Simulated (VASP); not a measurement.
# BaHI (P4/nmm) in VASP: single point with LDA

Aim: the single point of BaHI with LDA.

Program: VASP 6.6.1. These are calculated values, not measurements. Logs are shortened: lines on timing, memory, paths and dates and some standing lists are left out, and cuts for length are marked.

### 1 The cell of the first run

Symmetry: P4/nmm, No. 129, tetragonal system. Conventional cell: a = 4.828 Å, b = 4.828 Å, c = 7.867 Å, α = 90.00°, β = 90.00°, γ = 90.00°. Ba (site symmetry 4mm) has 4 H at 2.84 Å and 4 I at 3.56 Å within 3.7 Å. H (site symmetry -4m2) has 4 Ba at 2.84 Å and 4 H at 3.41 Å and 4 I at 3.49 Å within 3.7 Å. Within 4.6 Å of I (site symmetry 4mm) lie 4 H at 3.49 Å and 6 Ba at 3.56 to 4.01 Å and 4 I at 4.44 Å.

### 2 Single point, LDA

File INCAR:

```
SYSTEM = BaHI
PREC = Accurate
ENCUT = 520
EDIFF = 1E-6
ISMEAR = -1
SIGMA = 0.1
LREAL = .False.
LASPH = .True.
NELM = 100
ALGO = Normal
ISIF = 2
LWAVE = .False.
LCHARG = .False.
NBANDS = 27
```

File KPOINTS:

```
Automatic mesh
0
Gamma
  4 4 2
  0 0 0
```

File POSCAR:

```
BaHI
1.0
    4.8280000000      0.0000000000      0.0000000000
    0.0000000000      4.8280000000      0.0000000000
    0.0000000000      0.0000000000      7.8670000000
Ba H I
2 2 2
Direct
    0.0000000000      0.5000000000      0.1900000000
    0.5000000000      0.0000000000      0.8100000000
    0.0000000000      0.0000000000      0.0000000000
    0.5000000000      0.5000000000      0.0000000000
    0.0000000000      0.5000000000      0.6800000000
    0.5000000000      0.0000000000      0.3200000000
```

Potentials or basis: VASP PAW LDA potentials, release 64 (Ba_sv, H, I).

On the command line:

```bash
$ cat potpaw_LDA.64/Ba_sv/POTCAR potpaw_LDA.64/H/POTCAR potpaw_LDA.64/I/POTCAR > POTCAR
$ mpirun -np 1 vasp_std > vasp.out
```

OUTCAR:

```text
SYSTEM = BaHI
   PREC = Accurate
   ENCUT = 520
   EDIFF = 1E-6
   ISMEAR = -1
   LREAL = .False.
   LASPH = .True.
   NELM = 100
   ISIF = 2

 ion  position               nearest neighbor table
   1  0.000  0.500  0.190-   6 3.56   6 3.56   6 3.56   6 3.56   5 3.85   5 4.01   2 4.54   2 4.54
                             2 4.54   2 4.54
   2  0.500  0.000  0.810-   5 3.56   5 3.56   5 3.56   5 3.56   6 3.85   6 4.01   1 4.54   1 4.54
                             1 4.54   1 4.54
   3  0.000  0.000  0.000-
   4  0.500  0.500  0.000-
   5  0.000  0.500  0.680-   2 3.56   2 3.56   2 3.56   2 3.56   1 3.85   1 4.01
   6  0.500  0.000  0.320-   1 3.56   1 3.56   1 3.56   1 3.56   2 3.85   2 4.01

  LATTYP: Found a simple tetragonal cell.
 ALAT       =     4.8280000000
 C/A-ratio  =     1.6294531897

  Lattice vectors:

 A1 = (   4.8280000000,   0.0000000000,   0.0000000000)
 A2 = (   0.0000000000,   4.8280000000,   0.0000000000)
 A3 = (   0.0000000000,   0.0000000000,   7.8670000000)

Analysis of symmetry for initial positions (statically):
=====================================================================
 Subroutine PRICEL returns:
 Original cell was already a primitive cell.

 Routine SETGRP: Setting up the symmetry group for a
 simple tetragonal supercell.

 Subroutine GETGRP returns: Found 16 space group operations
 (whereof  8 operations were pure point group operations)
 out of a pool of 16 trial point group operations.

The static configuration has the point symmetry D_2d.
 The point group associated with its full space group is D_4h.

Analysis of symmetry for dynamics (positions and initial velocities):
=====================================================================
 Subroutine PRICEL returns:
 Original cell was already a primitive cell.

 Routine SETGRP: Setting up the symmetry group for a
 simple tetragonal supercell.

 Subroutine GETGRP returns: Found 16 space group operations
 (whereof  8 operations were pure point group operations)
 out of a pool of 16 trial point group operations.

The dynamic configuration has the point symmetry D_2d.
 The point group associated with its full space group is D_4h.

 Subroutine INISYM returns: Found 16 space group operations
 (whereof  8 operations are pure point group operations),
 and found     1 'primitive' translations

----------------------------------------------------------------------------------------

                                     Primitive cell

[... 87 lines left out ...]
   EDIFFG = 0.1E-04   stopping-criterion for IOM
   NSW    =      0    number of steps for IOM
   IBRION =     -1    ionic relax: 0-MD 1-quasi-New 2-CG
   NFREE  =      0    steps in history (QN), initial steepest desc. (CG)
   ISIF   =      2    stress and relaxation
   ISYM   =      2    0-nonsym 1-usesym 2-fastsym
   POTIM  = 0.5000    time-step for ionic-motion
   TEBEG  =    0.0;   TEEND  =   0.0 temperature during run
   PSTRESS=    0.0 pullay stress
   NELECT =      36.0000    total number of electrons
   NUPDOWN=      -1.0000    fix difference up-down
   EMIN   =  10.00;   EMAX   =-10.00  energy-range for DOS
   EFERMI =   0.00;   METHOD = LEGACY
   ISMEAR =    -1;   SIGMA  =   0.10  broadening in eV -4-tet -1-fermi 0-gaus
   EFERMI_NEDOS =   21; number of points for ismear=-14 and -15
   IALGO  =     38    algorithm
   IMIX   =      4    mixing-type and parameters
     AMIX     =   0.40;   BMIX     =  1.00
     AMIX_MAG =   1.60;   BMIX_MAG =  1.00
  volume/ion in A,a.u.               =      30.56       206.25
  Fermi-wavevector in a.u.,A,eV,Ry     =   0.951469  1.798015 12.317251  0.905292
  Thomas-Fermi vector in A             =   2.079941
   LORBIT       =      0    0 simple, 1 ext, 2 COOP (PROOUT), +10 PAW based schemes
   GGA     = CA    functional components
   LHFCALC =     F    Hartree Fock is set to
   AEXX    =    0.0000 exact exchange contribution
   IVDW    =     0    specifies the selected vdW correction
   LEPSILON=     F    determine dielectric tensor
   LRPA    =     F    only Hartree local field effects (RPA)
 non-spin polarized calculation
  energy-cutoff  :      520.00
  volume of cell :      183.38
 maximum number of plane-waves:      4960
 NGX is ok and might be reduce to    36
   NGX = 17   NGY = 17   NGZ = 29

 number of electron      36.0000000 magnetization

 Free energy of the ion-electron system (eV)
  ---------------------------------------------------
  ext. energy  EPLUGINS =         0.00000000
  ---------------------------------------------------
  free energy    TOTEN  =       -22.74716651 eV

  energy without entropy =      -22.74716222  energy(sigma->0) =      -22.74716437

 E-fermi :   2.9438     XC(G=0):  -8.6115

 val. band max:        1.8477454462   @ k =   0.0000   0.0000   0.5000
 cond. band min:       3.9964331382   @ k =   0.0000   0.0000   0.5000
 fundamental gap:      2.1486876920
 Fermi energy:         2.9438468717

 k-point     1 :       0.0000    0.0000    0.0000
  band No.  band energies     occupation
      1     -25.1045      2.00000
      2     -25.0797      2.00000
      3     -10.7267      2.00000
      4     -10.4597      2.00000
      5     -10.3121      2.00000
      6     -10.3121      2.00000
[... 349 lines left out ...]
     26       7.3202      0.00000
     27       7.6751      0.00000

------------------------ aborting loop because EDIFF is reached ----------------------------------------

  FORCE on cell =-STRESS in cart. coord.  units (eV):
  Direction    XX          YY          ZZ          XY          YZ          ZX
  --------------------------------------------------------------------------------------
  -------------------------------------------------------------------------------------
  Total       -3.7488766     -3.7488766     -3.3868657      0.0000000      0.0000000      0.0000000
  in kB      -32.7542797    -32.7542797    -29.5913575      0.0000000      0.0000000      0.0000000
  external PRESSURE =     -31.6999723 kB  Pullay stress =       0.0000000 kB

 VOLUME and BASIS-vectors are now :
 -----------------------------------------------------------------------------
  energy-cutoff  :      520.00
  volume of cell :      183.38
      direct lattice vectors                 reciprocal lattice vectors
     4.828000000  0.000000000  0.000000000     0.207125104  0.000000000  0.000000000
     0.000000000  4.828000000  0.000000000     0.000000000  0.207125104  0.000000000
     0.000000000  0.000000000  7.867000000     0.000000000  0.000000000  0.127113258

 POSITION                                       TOTAL-FORCE (eV/Angst)
 -----------------------------------------------------------------------------------
      0.00000      2.41400      1.49473        -0.000000      0.000000     -0.549962
      2.41400      0.00000      6.37227        -0.000000     -0.000000      0.549962
      0.00000      0.00000      0.00000        -0.000000     -0.000000      0.000000
      2.41400      2.41400      0.00000        -0.000000     -0.000000      0.000000
      0.00000      2.41400      5.34956        -0.000000     -0.000000     -0.335137
      2.41400      0.00000      2.51744         0.000000     -0.000000      0.335137
 -----------------------------------------------------------------------------------
    total drift:                                0.000000      0.000000      0.000000

  FREE ENERGIE OF THE ION-ELECTRON SYSTEM (eV)
  ---------------------------------------------------
  free  energy   TOTEN  =       -22.7471665071 eV

  energy  without entropy=      -22.7471622231  energy(sigma->0) =      -22.74716437
```

OSZICAR:

```text
N       E                     dE             d eps       ncg     rms          rms(c)
DAV:   1     0.220380533318E+03    0.22038E+03   -0.14106E+04   648   0.109E+03
DAV:   2    -0.666578144195E+01   -0.22705E+03   -0.21883E+03   874   0.204E+02
DAV:   3    -0.235097174073E+02   -0.16844E+02   -0.16780E+02   866   0.605E+01
DAV:   4    -0.240700152038E+02   -0.56030E+00   -0.55963E+00  1061   0.976E+00
DAV:   5    -0.240779283878E+02   -0.79132E-02   -0.79124E-02   866   0.114E+00    0.669E+00
DAV:   6    -0.230038158064E+02    0.10741E+01   -0.10954E+00   772   0.437E+00    0.378E+00
DAV:   7    -0.227353980076E+02    0.26842E+00   -0.19478E+00   754   0.485E+00    0.134E+00
DAV:   8    -0.227492246394E+02   -0.13827E-01   -0.26446E-01   818   0.180E+00    0.795E-01
DAV:   9    -0.227481109111E+02    0.11137E-02   -0.74337E-03   858   0.350E-01    0.549E-01
DAV:  10    -0.227473043828E+02    0.80653E-03   -0.56284E-03   837   0.274E-01    0.239E-01
DAV:  11    -0.227472034251E+02    0.10096E-03   -0.22551E-04   930   0.773E-02    0.147E-01
DAV:  12    -0.227471640127E+02    0.39412E-04   -0.38850E-04   805   0.668E-02    0.384E-02
DAV:  13    -0.227471668970E+02   -0.28843E-05   -0.52443E-05   800   0.308E-02    0.779E-03
DAV:  14    -0.227471665071E+02    0.38993E-06   -0.23963E-06   725   0.738E-03
   1 F= -.22747167E+02 E0= -.22747164E+02  d E =-.428396E-05
```

Wall time 48 s (1 thread of AMD EPYC 9R45 (Zen 5), shared host); peak memory 0.21 GiB.

What came out:

| Property | Result |
| --- | --- |
| Free energy | -22.7472 eV |
| Pressure | -3.2 GPa |
| Largest force | 0.550 eV/Å |
| Band gap on the k mesh | 2.15 eV |

Forces in eV/Å, atoms in the order of the input:
```
Ba   0.000  0.000 -0.550
Ba   0.000  0.000  0.550
H    0.000  0.000  0.000
H    0.000  0.000  0.000
I    0.000  0.000 -0.335
I    0.000  0.000  0.335
```

Caveat: spin-orbit coupling is left out, which moves the levels of the heavy elements.
